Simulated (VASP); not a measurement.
# HfRu (Pm-3m) in VASP: notebook

One crystal, HfRu, is run at these levels: PBEsol; tasks: single point.

Everything below comes from runs of VASP 6.6.1. Logs are shortened: lines on timing, memory, paths and dates and some standing lists are left out, and cuts for length are marked.

### Step 1. The crystal as given

It takes space group Pm-3m (No. 221, cubic). The conventional cell has a = 3.167 Å, b = 3.167 Å, c = 3.167 Å, α = 90.00°, β = 90.00°, γ = 90.00°. Around Hf (site symmetry m-3m) lie 8 Ru at 2.74 Å. Around Ru (site symmetry m-3m) lie 8 Hf at 2.74 Å.

### Step 2. Single point, PBEsol

Input file INCAR:

```
SYSTEM = HfRu
ALGO = Normal
EDIFF = 1E-6
ENCUT = 520
GGA = PS
ISIF = 2
ISMEAR = 0
LASPH = .TRUE.
LCHARG = .FALSE.
LREAL = .FALSE.
LWAVE = .FALSE.
NBANDS = 19
NELM = 60
PREC = Accurate
SIGMA = 0.1
```

Input file KPOINTS:

```
k-points
0
G
  9 9 9
  0 0 0
```

Input file POSCAR:

```
HfRu
1.0
    3.1670018895      0.0000000000      0.0000000000
    0.0000000000      3.1670018895      0.0000000000
    0.0000000000      0.0000000000      3.1670018895
Hf Ru
1 1
Direct
    0.0000000000      0.0000000000      0.0000000000
    0.5000000000      0.5000000000      0.5000000000
```

Potentials or basis: VASP PAW PBE potentials, release 64 (Hf_pv, Ru_pv).

Run with:

```
$ cat potpaw_PBE.64/Hf_pv/POTCAR potpaw_PBE.64/Ru_pv/POTCAR > POTCAR
$ mpirun -np 1 vasp_std > vasp.out
```

OUTCAR:

```text
SYSTEM = HfRu
   EDIFF = 1E-6
   ENCUT = 520
   GGA = PS
   ISIF = 2
   ISMEAR = 0
   LASPH = .TRUE.
   LREAL = .FALSE.
   NELM = 60
   PREC = Accurate

 ion  position               nearest neighbor table
   1  0.000  0.000  0.000-   2 2.74   2 2.74   2 2.74   2 2.74   2 2.74   2 2.74   2 2.74   2 2.74

   2  0.500  0.500  0.500-   1 2.74   1 2.74   1 2.74   1 2.74   1 2.74   1 2.74   1 2.74   1 2.74

  LATTYP: Found a simple cubic cell.
 ALAT       =     3.1670018895

  Lattice vectors:

 A1 = (   3.1670018895,   0.0000000000,   0.0000000000)
 A2 = (   0.0000000000,   3.1670018895,   0.0000000000)
 A3 = (   0.0000000000,   0.0000000000,   3.1670018895)

Analysis of symmetry for initial positions (statically):
=====================================================================
 Subroutine PRICEL returns:
 Original cell was already a primitive cell.

 Routine SETGRP: Setting up the symmetry group for a
 simple cubic supercell.

 Subroutine GETGRP returns: Found 48 space group operations
 (whereof 48 operations were pure point group operations)
 out of a pool of 48 trial point group operations.

The static configuration has the point symmetry O_h .

Analysis of symmetry for dynamics (positions and initial velocities):
=====================================================================
 Subroutine PRICEL returns:
 Original cell was already a primitive cell.

 Routine SETGRP: Setting up the symmetry group for a
 simple cubic supercell.

 Subroutine GETGRP returns: Found 48 space group operations
 (whereof 48 operations were pure point group operations)
 out of a pool of 48 trial point group operations.

The dynamic configuration has the point symmetry O_h .

 Subroutine INISYM returns: Found 48 space group operations
 (whereof 48 operations are pure point group operations),
 and found     1 'primitive' translations

----------------------------------------------------------------------------------------

                                     Primitive cell

  volume of cell :      31.7647

  direct lattice vectors                    reciprocal lattice vectors
     3.167001889  0.000000000  0.000000000     0.315756048  0.000000000  0.000000000
     0.000000000  3.167001889  0.000000000     0.000000000  0.315756048  0.000000000
     0.000000000  0.000000000  3.167001889     0.000000000  0.000000000  0.315756048

  length of vectors
     3.167001889  3.167001889  3.167001889     0.315756048  0.315756048  0.315756048

  position of ions in fractional coordinates (direct lattice)
     0.000000000  0.000000000  0.000000000
     0.500000000  0.500000000  0.500000000

  ion indices of the primitive-cell ions
   primitive index   ion index
                 1           1
                 2           2

----------------------------------------------------------------------------------------

 KPOINTS: k-points

Automatic generation of k-mesh.
 Grid dimensions read from file:
 generate k-points for:    9    9    9

 Generating k-lattice:

  Cartesian coordinates                     Fractional coordinates (reciprocal lattice)
     0.035084005  0.000000000  0.000000000     0.111111111  0.000000000  0.000000000
     0.000000000  0.035084005  0.000000000     0.000000000  0.111111111  0.000000000
     0.000000000  0.000000000  0.035084005     0.000000000  0.000000000  0.111111111

  Length of vectors
     0.035084005  0.035084005  0.035084005

  Shift w.r.t. Gamma in fractional coordinates (k-lattice)
     0.000000000  0.000000000  0.000000000

 Subroutine IBZKPT returns following result:
 ===========================================

 Found     35 irreducible k-points:

 Following reciprocal coordinates:
            Coordinates               Weight
  0.000000  0.000000  0.000000      1.000000
  0.111111  0.000000  0.000000      6.000000
  0.222222  0.000000  0.000000      6.000000
  0.333333  0.000000  0.000000      6.000000
  0.444444  0.000000  0.000000      6.000000
  0.111111  0.111111  0.000000     12.000000
[... 16 lines left out ...]
  0.333333  0.333333  0.111111     24.000000
  0.444444  0.333333  0.111111     48.000000
 [... further k-points ...]
   k-points           NKPTS =     35   k-points in BZ     NKDIM =     35   number of bands    NBANDS=     19
   number of dos      NEDOS =    301   number of ions     NIONS =      2
   total plane-waves  NPLWV =  13824
   dimension x,y,z NGX =    24 NGY =   24 NGZ =   24
   dimension x,y,z NGXF=    48 NGYF=   48 NGZF=   48
   ions per type =               1   1
   NGX,Y,Z   is equivalent  to a cutoff of  12.60, 12.60, 12.60 a.u.
   NGXF,Y,Z  is equivalent  to a cutoff of  25.20, 25.20, 25.20 a.u.
 SYSTEM =  HfRu
   PREC   = accura    normal or accurate (medium, high low for compatibility)
   ISTART =      0    job   : 0-new  1-cont  2-samecut
   ICHARG =      2    charge: 1-file 2-atom 10-const
   ISPIN  =      1    spin polarized calculation?
   LNONCOLLINEAR =      F non collinear calculations
   LSORBIT =      F    spin-orbit coupling
   LASPH  =      T    aspherical Exc in radial PAW
   ENCUT  =  520.0 eV  38.22 Ry    6.18 a.u.   5.89  5.89  5.89*2*pi/ulx,y,z
   NELM   =     60;   NELMIN=  2; NELMDL= -5     # of ELM steps
   EDIFF  = 0.1E-05   stopping-criterion for ELM
   LREAL  =      F    real-space projection
   EDIFFG = 0.1E-04   stopping-criterion for IOM
   NSW    =      0    number of steps for IOM
   IBRION =     -1    ionic relax: 0-MD 1-quasi-New 2-CG
   NFREE  =      0    steps in history (QN), initial steepest desc. (CG)
   ISIF   =      2    stress and relaxation
   ISYM   =      2    0-nonsym 1-usesym 2-fastsym
   POTIM  = 0.5000    time-step for ionic-motion
   TEBEG  =    0.0;   TEEND  =   0.0 temperature during run
   PSTRESS=    0.0 pullay stress
   NELECT =      24.0000    total number of electrons
   NUPDOWN=      -1.0000    fix difference up-down
   EMIN   =  10.00;   EMAX   =-10.00  energy-range for DOS
   EFERMI =   0.00;   METHOD = LEGACY
   ISMEAR =     0;   SIGMA  =   0.10  broadening in eV -4-tet -1-fermi 0-gaus
   EFERMI_NEDOS =   21; number of points for ismear=-14 and -15
   IALGO  =     38    algorithm
   IMIX   =      4    mixing-type and parameters
     AMIX     =   0.40;   BMIX     =  1.00
     AMIX_MAG =   1.60;   BMIX_MAG =  1.00
  volume/ion in A,a.u.               =      15.88       107.18
  Fermi-wavevector in a.u.,A,eV,Ry     =   1.491066  2.817707 30.249539  2.223278
  Thomas-Fermi vector in A             =   2.603768
   LORBIT       =      0    0 simple, 1 ext, 2 COOP (PROOUT), +10 PAW based schemes
   GGA     = PS    functional components
   LHFCALC =     F    Hartree Fock is set to
   AEXX    =    0.0000 exact exchange contribution
   IVDW    =     0    specifies the selected vdW correction
   LEPSILON=     F    determine dielectric tensor
   LRPA    =     F    only Hartree local field effects (RPA)
 non-spin polarized calculation
 Gauss-broadening in eV      SIGMA  =   0.10
  energy-cutoff  :      520.00
  volume of cell :       31.76
 maximum number of plane-waves:       870
 NGX is ok and might be reduce to    24
   NGX = 11   NGY = 11   NGZ = 11

 number of electron      23.9999989 magnetization

 Free energy of the ion-electron system (eV)
  ---------------------------------------------------
  ext. energy  EPLUGINS =         0.00000000
  ---------------------------------------------------
  free energy    TOTEN  =       -22.23045487 eV

  energy without entropy =      -22.23000716  energy(sigma->0) =      -22.23023102

 E-fermi :   9.1346     XC(G=0): -13.1896

 val. band max:        9.0382773822   @ k =   0.3333   0.0000   0.0000
 cond. band min:       9.2888639982   @ k =   0.4444   0.1111   0.1111
 fundamental gap:      0.2505866160
 Fermi energy:         9.1345959969

 k-point     1 :       0.0000    0.0000    0.0000
  band No.  band energies     occupation
      1     -33.5030      2.00000
      2     -33.5030      2.00000
      3     -33.5030      2.00000
      4     -21.1232      2.00000
      5     -21.1232      2.00000
      6     -21.1232      2.00000
[... 11 lines left out ...]
     18      18.0511      0.00000
     19      18.0511      0.00000

 k-point     2 :       0.1111    0.0000    0.0000
  band No.  band energies     occupation
      1     -33.5150      2.00000
      2     -33.5011      2.00000
      3     -33.5011      2.00000
      4     -21.1847      2.00000
      5     -21.1223      2.00000
      6     -21.1223      2.00000
[... 11 lines left out ...]
     18      17.2655      0.00000
     19      19.4218      0.00000

 k-point     3 :       0.2222    0.0000    0.0000
  band No.  band energies     occupation
      1     -33.5452      2.00000
      2     -33.4963      2.00000
      3     -33.4963      2.00000
      4     -21.3373      2.00000
      5     -21.1199      2.00000
      6     -21.1199      2.00000
[... 11 lines left out ...]
     18      15.8546      0.00000
     19      20.0929      0.00000

 k-point     4 :       0.3333    0.0000    0.0000
  band No.  band energies     occupation
      1     -33.5794      2.00000
      2     -33.4907      2.00000
      3     -33.4907      2.00000
      4     -21.5058      2.00000
      5     -21.1173      2.00000
      6     -21.1173      2.00000
[... 11 lines left out ...]
     18      15.2647      0.00000
     19      20.0499      0.00000

 k-point     5 :       0.4444    0.0000    0.0000
  band No.  band energies     occupation
      1     -33.6016      2.00000
      2     -33.4871      2.00000
      3     -33.4871      2.00000
      4     -21.6132      2.00000
      5     -21.1156      2.00000
      6     -21.1156      2.00000
[... 11 lines left out ...]
     18      15.6334      0.00000
     19      20.0495      0.00000

 k-point     6 :       0.1111    0.1111    0.0000
  band No.  band energies     occupation
      1     -33.5159      2.00000
      2     -33.5110      2.00000
      3     -33.4993      2.00000
      4     -21.1937      2.00000
      5     -21.1705      2.00000
      6     -21.1208      2.00000
[... 11 lines left out ...]
     18      17.9370      0.00000
     19      19.0896      0.00000

 k-point     7 :       0.2222    0.1111    0.0000
  band No.  band energies     occupation
      1     -33.5449      2.00000
      2     -33.5091      2.00000
      3     -33.4946      2.00000
      4     -21.3326      2.00000
      5     -21.1736      2.00000
      6     -21.1169      2.00000
[... 11 lines left out ...]
     18      16.6996      0.00000
     19      20.0481      0.00000

 k-point     8 :       0.3333    0.1111    0.0000
  band No.  band energies     occupation
      1     -33.5797      2.00000
      2     -33.5048      2.00000
      3     -33.4893      2.00000
      4     -21.4955      2.00000
      5     -21.1675      2.00000
      6     -21.1126      2.00000
[... 256 lines left out ...]
 k-point    20 :       0.2222    0.2222    0.1111
  band No.  band energies     occupation
      1     -33.5460      2.00000
      2     -33.5369      2.00000
      3     -33.5039      2.00000
      4     -21.3310      2.00000
      5     -21.2873      2.00000
      6     -21.1625      2.00000
[... 11 lines left out ...]
     18      18.7013      0.00000
     19      19.8725      0.00000

 k-point    21 :       0.3333    0.2222    0.1111
  band No.  band energies     occupation
      1     -33.5797      2.00000
      2     -33.5386      2.00000
      3     -33.4995      2.00000
      4     -21.4627      2.00000
      5     -21.2894      2.00000
      6     -21.1525      2.00000
[... 11 lines left out ...]
     18      17.5103      0.00000
     19      20.1504      0.00000

 k-point    22 :       0.4444    0.2222    0.1111
  band No.  band energies     occupation
      1     -33.6040      2.00000
      2     -33.5374      2.00000
      3     -33.4965      2.00000
      4     -21.5575      2.00000
      5     -21.2804      2.00000
      6     -21.1453      2.00000
[... 11 lines left out ...]
     18      16.3842      0.00000
     19      20.0486      0.00000

 k-point    23 :       0.3333    0.3333    0.1111
  band No.  band energies     occupation
      1     -33.5827      2.00000
      2     -33.5756      2.00000
      3     -33.4951      2.00000
      4     -21.4492      2.00000
      5     -21.4163      2.00000
      6     -21.1400      2.00000
[... 11 lines left out ...]
     18      17.5787      0.00000
     19      20.1422      0.00000

 k-point    24 :       0.4444    0.3333    0.1111
  band No.  band energies     occupation
      1     -33.6053      2.00000
      2     -33.5790      2.00000
      3     -33.4922      2.00000
      4     -21.5234      2.00000
      5     -21.4145      2.00000
      6     -21.1315      2.00000
[... 11 lines left out ...]
     18      16.6647      0.00000
     19      20.2480      0.00000

 [... further k-points ...]
[... 5 lines left out ...]
  --------------------------------------------------------------------------------------
  -------------------------------------------------------------------------------------
  Total        1.5544055      1.5544055      1.5544055      0.0000000      0.0000000      0.0000000
  in kB       78.4025053     78.4025053     78.4025053      0.0000000      0.0000000      0.0000000
  external PRESSURE =      78.4025053 kB  Pullay stress =       0.0000000 kB

 VOLUME and BASIS-vectors are now :
 -----------------------------------------------------------------------------
  energy-cutoff  :      520.00
  volume of cell :       31.76
      direct lattice vectors                 reciprocal lattice vectors
     3.167001889  0.000000000  0.000000000     0.315756048  0.000000000  0.000000000
     0.000000000  3.167001889  0.000000000     0.000000000  0.315756048  0.000000000
     0.000000000  0.000000000  3.167001889     0.000000000  0.000000000  0.315756048

 POSITION                                       TOTAL-FORCE (eV/Angst)
 -----------------------------------------------------------------------------------
      0.00000      0.00000      0.00000         0.000000      0.000000      0.000000
      1.58350      1.58350      1.58350         0.000000      0.000000      0.000000
 -----------------------------------------------------------------------------------
    total drift:                                0.000000     -0.000000     -0.000000

  FREE ENERGIE OF THE ION-ELECTRON SYSTEM (eV)
  ---------------------------------------------------
  free  energy   TOTEN  =       -22.2304548701 eV

  energy  without entropy=      -22.2300071646  energy(sigma->0) =      -22.23023102
```

Run time: 5.6 s. Hardware: 1 thread of Intel Xeon 6975P-C (Granite Rapids), shared host; peak memory 0.15 GiB.

Results:

- Free energy: -22.2305 eV
- Pressure: 7.8 GPa
- Band gap on the k mesh: none (metal or under the smearing width)

Levels at points of the mesh, in eV from the Fermi level:
```csv
k point,band 9,band 10,band 11,band 12,band 13,band 14,band 15,band 16
"(0.00, 0.00, 0.00)",-5.38,-1.76,-1.76,-1.76,2.21,2.21,6.09,6.09
```

Caveat: the PAW data sets were made with another functional, which shifts forces and pressure a little.

[end of part 1 of 2]
